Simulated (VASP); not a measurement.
# MgTi (P-6m2) in VASP: further runs

Aim: see how the results for MgTi move with the level of theory and the settings. Levels: LDA, PBEsol, BLYP. Tasks: single point.

Program: VASP 6.6.1. These are calculated values, not measurements. Logs are shortened: lines on timing, memory, paths and dates and some standing lists are left out, and cuts for length are marked.

## 1. The crystal as given

It takes space group P-6m2 (No. 187, hexagonal). Conventional cell: a = 2.894 Å, b = 2.894 Å, c = 5.259 Å, α = 90.00°, β = 90.00°, γ = 120.00°. Mg (site symmetry -6m2) has 6 Mg at 2.89 Å and 6 Ti at 3.12 Å as nearest neighbours. Around Ti (site symmetry -6m2) lie 6 Ti at 2.89 Å and 6 Mg at 3.12 Å.

The cell comes from a database or a generator and needn't be the stable form of this composition.

## 2. Single point, LDA

INCAR reads:

```
  ALGO = Normal
  EDIFF = 1E-6
  ENCUT = 520
  GGA = CA
  ISIF = 2
  ISMEAR = -1
  LASPH = True
  LCHARG = False
  LREAL = False
  LWAVE = False
  NBANDS = 14
  NELM = 100
  PREC = Accurate
  SIGMA = 0.1
```

KPOINTS reads:

```
k-points
0
Gamma
  9 9 5
```

POSCAR reads:

```
MgTi
1.0
    2.8943430000      0.0000000000      0.0000000000
   -1.4471720000      2.5065750000      0.0000000000
    0.0000000000      0.0000000000      5.2589210000
Mg Ti
1 1
Direct
    0.0000000000      0.0000000000      0.0000000000
    0.6666666667      0.3333333333      0.5000000000
```

Potentials or basis: VASP PAW LDA potentials, release 64 (Mg, Ti_sv).

On the command line:

```console
$ cat potpaw_LDA.64/Mg/POTCAR potpaw_LDA.64/Ti_sv/POTCAR > POTCAR
$ mpirun -np 1 vasp_std > vasp.out
```

OUTCAR:

```text
EDIFF = 1E-6
   ENCUT = 520
   GGA = CA
   ISIF = 2
   ISMEAR = -1
   LASPH = True
   LREAL = False
   NELM = 100
   PREC = Accurate

 ion  position               nearest neighbor table
   1  0.000  0.000  0.000-   2 3.12   2 3.12   2 3.12   2 3.12   2 3.12   2 3.12
   2  0.667  0.333  0.500-   1 3.12   1 3.12   1 3.12   1 3.12   1 3.12   1 3.12

  LATTYP: Found a hexagonal cell.
 ALAT       =     2.8943430000
 C/A-ratio  =     1.8169653700

  Lattice vectors:

 A1 = (   2.8943430000,   0.0000000000,   0.0000000000)
 A2 = (  -1.4471720000,   2.5065750000,   0.0000000000)
 A3 = (   0.0000000000,   0.0000000000,   5.2589210000)

Analysis of symmetry for initial positions (statically):
=====================================================================
 Subroutine PRICEL returns:
 Original cell was already a primitive cell.

 Routine SETGRP: Setting up the symmetry group for a
 hexagonal supercell.

 Subroutine GETGRP returns: Found 12 space group operations
 (whereof 12 operations were pure point group operations)
 out of a pool of 24 trial point group operations.

The static configuration has the point symmetry D_3h.

Analysis of symmetry for dynamics (positions and initial velocities):
=====================================================================
 Subroutine PRICEL returns:
 Original cell was already a primitive cell.

 Routine SETGRP: Setting up the symmetry group for a
 hexagonal supercell.

 Subroutine GETGRP returns: Found 12 space group operations
 (whereof 12 operations were pure point group operations)
 out of a pool of 24 trial point group operations.

The dynamic configuration has the point symmetry D_3h.

 Subroutine INISYM returns: Found 12 space group operations
 (whereof 12 operations are pure point group operations),
 and found     1 'primitive' translations

----------------------------------------------------------------------------------------

                                     Primitive cell

  volume of cell :      38.1529

  direct lattice vectors                    reciprocal lattice vectors
     2.894343000  0.000000000  0.000000000     0.345501553  0.199475449  0.000000000
    -1.447172000  2.506575000  0.000000000     0.000000000  0.398950760  0.000000000
     0.000000000  0.000000000  5.258921000     0.000000000  0.000000000  0.190153075

  length of vectors
     2.894343000  2.894343626  5.258921000     0.398950846  0.398950760  0.190153075

  position of ions in fractional coordinates (direct lattice)
     0.000000000  0.000000000  0.000000000
     0.666666667  0.333333333  0.500000000

  ion indices of the primitive-cell ions
   primitive index   ion index
                 1           1
                 2           2

----------------------------------------------------------------------------------------

 KPOINTS: k-points

Automatic generation of k-mesh.
 Grid dimensions read from file:
 generate k-points for:    9    9    5

 Generating k-lattice:

  Cartesian coordinates                     Fractional coordinates (reciprocal lattice)
     0.038389061  0.022163939  0.000000000     0.111111111  0.000000000  0.000000000
     0.000000000  0.044327862  0.000000000     0.000000000  0.111111111  0.000000000
     0.000000000  0.000000000  0.038030615     0.000000000  0.000000000  0.200000000

  Length of vectors
     0.044327872  0.044327862  0.038030615

  Shift w.r.t. Gamma in fractional coordinates (k-lattice)
     0.000000000  0.000000000  0.000000000

 Subroutine IBZKPT returns following result:
 ===========================================

 Found     36 irreducible k-points:

 Following reciprocal coordinates:
            Coordinates               Weight
  0.000000  0.000000  0.000000      1.000000
  0.111111 -0.000000  0.000000      6.000000
  0.222222 -0.000000  0.000000      6.000000
  0.333333 -0.000000  0.000000      6.000000
  0.444444 -0.000000  0.000000      6.000000
  0.111111  0.111111  0.000000      6.000000
[... 16 lines left out ...]
  0.333333  0.222222  0.200000     24.000000
  0.333333  0.333333  0.200000      4.000000
 [... further k-points ...]
   k-points           NKPTS =     36   k-points in BZ     NKDIM =     36   number of bands    NBANDS=     14
   number of dos      NEDOS =    301   number of ions     NIONS =      2
   total plane-waves  NPLWV =  23040
   dimension x,y,z NGX =    24 NGY =   24 NGZ =   40
   dimension x,y,z NGXF=    48 NGYF=   48 NGZF=   80
   ions per type =               1   1
   NGX,Y,Z   is equivalent  to a cutoff of  13.79, 13.79, 12.64 a.u.
   NGXF,Y,Z  is equivalent  to a cutoff of  27.57, 27.57, 25.29 a.u.
 SYSTEM =  unknown system
   PREC   = accura    normal or accurate (medium, high low for compatibility)
   ISTART =      0    job   : 0-new  1-cont  2-samecut
   ICHARG =      2    charge: 1-file 2-atom 10-const
   ISPIN  =      1    spin polarized calculation?
   LNONCOLLINEAR =      F non collinear calculations
   LSORBIT =      F    spin-orbit coupling
   LASPH  =      T    aspherical Exc in radial PAW
   ENCUT  =  520.0 eV  38.22 Ry    6.18 a.u.   5.38  5.38  9.78*2*pi/ulx,y,z
   NELM   =    100;   NELMIN=  2; NELMDL= -5     # of ELM steps
   EDIFF  = 0.1E-05   stopping-criterion for ELM
   LREAL  =      F    real-space projection
   EDIFFG = 0.1E-04   stopping-criterion for IOM
   NSW    =      0    number of steps for IOM
   IBRION =     -1    ionic relax: 0-MD 1-quasi-New 2-CG
   NFREE  =      0    steps in history (QN), initial steepest desc. (CG)
   ISIF   =      2    stress and relaxation
   ISYM   =      2    0-nonsym 1-usesym 2-fastsym
   POTIM  = 0.5000    time-step for ionic-motion
   TEBEG  =    0.0;   TEEND  =   0.0 temperature during run
   PSTRESS=    0.0 pullay stress
   NELECT =      14.0000    total number of electrons
   NUPDOWN=      -1.0000    fix difference up-down
   EMIN   =  10.00;   EMAX   =-10.00  energy-range for DOS
   EFERMI =   0.00;   METHOD = LEGACY
   ISMEAR =    -1;   SIGMA  =   0.10  broadening in eV -4-tet -1-fermi 0-gaus
   EFERMI_NEDOS =   21; number of points for ismear=-14 and -15
   IALGO  =     38    algorithm
   IMIX   =      4    mixing-type and parameters
     AMIX     =   0.40;   BMIX     =  1.00
     AMIX_MAG =   1.60;   BMIX_MAG =  1.00
  volume/ion in A,a.u.               =      19.08       128.73
  Fermi-wavevector in a.u.,A,eV,Ry     =   1.172038  2.214831 18.689960  1.373673
  Thomas-Fermi vector in A             =   2.308473
   LORBIT       =      0    0 simple, 1 ext, 2 COOP (PROOUT), +10 PAW based schemes
   GGA     = CA    functional components
   LHFCALC =     F    Hartree Fock is set to
   AEXX    =    0.0000 exact exchange contribution
   IVDW    =     0    specifies the selected vdW correction
   LEPSILON=     F    determine dielectric tensor
   LRPA    =     F    only Hartree local field effects (RPA)
 non-spin polarized calculation
  energy-cutoff  :      520.00
  volume of cell :       38.15
 maximum number of plane-waves:      1063
 NGX is ok and might be reduce to    24
   NGX = 11   NGY = 11   NGZ = 19

 number of electron      13.9999996 magnetization

 Free energy of the ion-electron system (eV)
  ---------------------------------------------------
  ext. energy  EPLUGINS =         0.00000000
  ---------------------------------------------------
  free energy    TOTEN  =       -10.01614988 eV

  energy without entropy =       -9.93879928  energy(sigma->0) =       -9.97747458

 E-fermi :   5.0881     XC(G=0): -10.3076

 val. band max:        5.0727267971   @ k =   0.3333   0.3333   0.0000
 cond. band min:       5.0947765170   @ k =   0.3333   0.2222   0.4000
 fundamental gap:      0.0220497199
 Fermi energy:         5.0880916321

 k-point     1 :       0.0000    0.0000    0.0000
  band No.  band energies     occupation
      1     -50.9668      2.00000
      2     -27.6694      2.00000
      3     -27.2603      2.00000
      4     -27.2603      2.00000
      5      -1.6361      2.00000
      6       2.7510      2.00000
      7       3.7970      2.00000
      8       6.1850      0.00003
      9       6.1850      0.00003
     10       7.6329      0.00000
     11       7.6329      0.00000
     12       7.9023      0.00000
     13      19.3391      0.00000
     14      19.5407      0.00000

 k-point     2 :       0.1111   -0.0000    0.0000
  band No.  band energies     occupation
      1     -50.9564      2.00000
      2     -27.6597      2.00000
      3     -27.3252      2.00000
      4     -27.2751      2.00000
      5      -1.3253      2.00000
      6       3.0733      2.00000
      7       3.8428      1.99999
      8       5.9463      0.00037
      9       6.4247      0.00000
     10       7.5632      0.00000
     11       7.6808      0.00000
     12       8.0067      0.00000
     13      16.6135      0.00000
     14      18.5492      0.00000

 k-point     3 :       0.2222   -0.0000    0.0000
  band No.  band energies     occupation
      1     -50.9301      2.00000
      2     -27.6349      2.00000
      3     -27.4874      2.00000
      4     -27.3124      2.00000
      5      -0.4238      2.00000
      6       3.8404      1.99999
      7       3.9385      1.99998
      8       5.5259      0.02478
      9       7.0820      0.00000
     10       7.3910      0.00000
     11       7.9154      0.00000
     12       8.2929      0.00000
     13      13.1082      0.00000
     14      17.2277      0.00000
[... 324 lines left out ...]
 k-point    23 :       0.3333    0.2222    0.2000
  band No.  band energies     occupation
      1     -50.8716      2.00000
      2     -27.7172      2.00000
      3     -27.5802      2.00000
      4     -27.5166      2.00000
      5       3.4580      2.00000
      6       4.2960      1.99927
      7       4.7775      1.91423
      8       5.3048      0.20545
      9       5.8772      0.00075
     10       7.7192      0.00000
     11       8.3763      0.00000
     12      10.1220      0.00000
     13      11.0496      0.00000
     14      12.2854      0.00000

 k-point    24 :       0.3333    0.3333    0.2000
  band No.  band energies     occupation
      1     -50.8663      2.00000
      2     -27.6372      2.00000
      3     -27.6363      2.00000
      4     -27.5753      2.00000
      5       4.5192      1.99326
      6       4.6527      1.97462
      7       5.0030      1.40133
      8       5.0079      1.38060
      9       5.1213      0.83535
     10       7.8011      0.00000
     11       8.2410      0.00000
     12       9.6122      0.00000
     13      11.5577      0.00000
     14      12.3981      0.00000

 [... further k-points ...]
[... 5 lines left out ...]
  --------------------------------------------------------------------------------------
  -------------------------------------------------------------------------------------
  Total       -1.1714944     -1.1714948     -1.3097194      0.0000002      0.0000000      0.0000000
  in kB      -49.1952827    -49.1952998    -54.9998476      0.0000098      0.0000000      0.0000000
  external PRESSURE =     -51.1301434 kB  Pullay stress =       0.0000000 kB

 VOLUME and BASIS-vectors are now :
 -----------------------------------------------------------------------------
  energy-cutoff  :      520.00
  volume of cell :       38.15
      direct lattice vectors                 reciprocal lattice vectors
     2.894343000  0.000000000  0.000000000     0.345501553  0.199475449  0.000000000
    -1.447172000  2.506575000  0.000000000     0.000000000  0.398950760  0.000000000
     0.000000000  0.000000000  5.258921000     0.000000000  0.000000000  0.190153075

 POSITION                                       TOTAL-FORCE (eV/Angst)
 -----------------------------------------------------------------------------------
      0.00000      0.00000      0.00000        -0.000000      0.000000      0.000000
      1.44717      0.83552      2.62946         0.000000     -0.000000      0.000000
 -----------------------------------------------------------------------------------
    total drift:                               -0.000001     -0.000000      0.000000

  FREE ENERGIE OF THE ION-ELECTRON SYSTEM (eV)
  ---------------------------------------------------
  free  energy   TOTEN  =       -10.0161498825 eV

  energy  without entropy=       -9.9387992785  energy(sigma->0) =       -9.97747458
```

Wall time 40 s (1 thread of AMD EPYC 7R13, shared host); peak memory 0.12 GiB.

Results:

```
Free energy            : -10.0161 eV
Pressure               : -5.1 GPa
Band gap on the k mesh : none (metal or under the smearing width)
```

## 3. Single point, PBEsol

INCAR reads:

```
PREC     = Accurate       # precision mode
ENCUT    = 520            # plane-wave cutoff, eV
EDIFF    = 1E-6           # SCF threshold, eV
ISMEAR   = -1             # smearing method
SIGMA    = 0.1            # smearing width, eV
LREAL    = False          # projectors in reciprocal space
LASPH    = True           # aspherical terms in the spheres
NELM     = 100            # most SCF steps
ALGO     = Normal         # electronic algorithm
ISIF     = 2              # what is computed and relaxed
LWAVE    = False          # write WAVECAR
LCHARG   = False          # write CHGCAR
GGA      = PS             # functional
NBANDS   = 14             # bands
```

KPOINTS reads:

```
regular mesh
0
Gamma
  9 9 5
```

POSCAR is that of step 2.

Potentials or basis: VASP PAW PBE potentials, release 64 (Mg, Ti_sv).

On the command line:

```console
$ cat potpaw_PBE.64/Mg/POTCAR potpaw_PBE.64/Ti_sv/POTCAR > POTCAR
$ mpirun -np 1 vasp_std > vasp.out
```

Run time: 39 s. Hardware: 1 thread of AMD EPYC 7R13, shared host; peak memory 0.14 GiB.

It converged, with:

| Quantity | Value |
| --- | --- |
| Free energy | -9.6382 eV |
| Pressure | -1.7 GPa |
| Band gap on the k mesh | none (metal or under the smearing width) |

Stress tensor (GPa, compression positive):
```
-1.24  0.00  0.00
 0.00 -1.24  0.00
 0.00  0.00 -2.54
```

Levels at points of the mesh, in eV from the Fermi level:
| k point | band 5 | band 6 | band 7 | band 8 | band 9 | band 10 |
| --- | --- | --- | --- | --- | --- | --- |
| (0.00, 0.00, 0.00) | -6.76 | -2.35 | -1.36 | 1.13 | 1.13 | 2.59 |

Caveat: the PAW data sets were made with another functional, which shifts forces and pressure a little.

## 4. Single point, BLYP

INCAR reads:

```
AGGAC    = 1.0          
AGGAX    = 1.0          
ALDAC    = 0.0          
ALDAX    = 1.0          
ALGO     = Normal         # electronic algorithm
EDIFF    = 1E-6           # SCF threshold, eV
ENCUT    = 520            # plane-wave cutoff, eV
GGA      = B5             # functional
ISIF     = 2              # what is computed and relaxed
ISMEAR   = -1             # smearing method
LASPH    = T              # aspherical terms in the spheres
LCHARG   = T              # write CHGCAR
LELF     = T              # ELF
LREAL    = F              # projectors in reciprocal space
LVHAR    = T            
LWAVE    = F              # write WAVECAR
NBANDS   = 14             # bands
NELM     = 60             # most SCF steps
PREC     = Accurate       # precision mode
SIGMA    = 0.1            # smearing width, eV
```

KPOINTS reads:

```
k-points
0
Gamma
  9 9 5
```

POSCAR is that of step 3.

On the command line:

```console
$ cat potpaw_PBE.64/Mg/POTCAR potpaw_PBE.64/Ti_sv/POTCAR > POTCAR
$ mpirun -np 1 vasp_std > vasp.out
```

Wall time 61 s (1 thread of AMD EPYC 7R13, shared host); peak memory 0.14 GiB.

It converged, with:

```
Free energy            : -7.1890 eV
Pressure               : 1.8 GPa
Band gap on the k mesh : none (metal or under the smearing width)
```

Stress tensor (GPa, compression positive):
```
2.20 0.00 0.00
0.00 2.20 0.00
0.00 0.00 1.07
```

Levels at points of the mesh, in eV from the Fermi level:
```
           k point  band 3  band 4  band 5  band 6  band 7  band 8  band 9  band 10  band 11  band 12
(0.00, 0.00, 0.00)  -32.60  -32.60   -6.70   -2.32   -1.24    1.06    1.06     2.52     2.52     2.78
```

Caveat: the PAW data sets were made with another functional, which shifts forces and pressure a little.

## 5. Summary

| level | potentials or basis | gap on the mesh (eV) | pressure (GPa) |
| --- | --- | --- | --- |
| LDA | VASP PAW LDA potentials, release 64 (Mg, Ti_sv) | none | -5.1 |
| PBEsol | VASP PAW PBE potentials, release 64 (Mg, Ti_sv) | none | -1.7 |
| BLYP | VASP PAW PBE potentials, release 64 (Mg, Ti_sv) | none | 1.8 |

Alike in all rows: task single point; no spin polarisation; cell as given; k mesh 9 × 9 × 5; cutoff (eV) 520; smearing fermi-dirac 0.1 eV.

Caveats: the PAW data sets were made with another functional, which shifts forces and pressure a little (some runs).

Absolute energies hang on the potentials; compare differences alone.
